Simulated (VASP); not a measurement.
A run of VASP 6.6.1:

File INCAR:

```
SYSTEM = LuAs
  PREC = Accurate
  ENCUT = 520
  EDIFF = 1E-7
  ISMEAR = 0
  SIGMA = 0.011
  LREAL = .False.
  LASPH = .True.
  NELM = 60
  ALGO = Normal
  ISIF = 2
  LWAVE = .False.
  LCHARG = .True.
  GGA = PE
  LELF = .True.
  LVHAR = .True.
```

The input KPOINTS:

```
Automatic mesh
0
Gamma
  8 8 8
  0 0 0
```

Contents of POSCAR:

```
LuAs
1.0
    0.0000000000      2.8381907470      2.8381907470
    2.8381907470      0.0000000000      2.8381907470
    2.8381907470      2.8381907470      0.0000000000
Lu As
1 1
Direct
    0.5000000000      0.5000000000      0.5000000000
    0.0000000000      0.0000000000      0.0000000000
```

Potentials or basis: VASP PAW PBE potentials, release 64 (Lu, As).

Command:

```bash
$ cat potpaw_PBE.64/Lu/POTCAR potpaw_PBE.64/As/POTCAR > POTCAR
$ mpirun -np 1 vasp_std > vasp.out
```

Hardware: 1 thread of Intel(R) Xeon(R) Platinum 8375C CPU @ 2.90GHz (Ice Lake), with other jobs on the host.

Problem. How long does it take, and how much memory?

Solution. It took 36 s on 1 thread of Intel(R) Xeon(R) Platinum 8375C CPU @ 2.90GHz (Ice Lake), on a shared host, peak memory 0.19 GiB. Counts: scf iterations 14, k points 29.
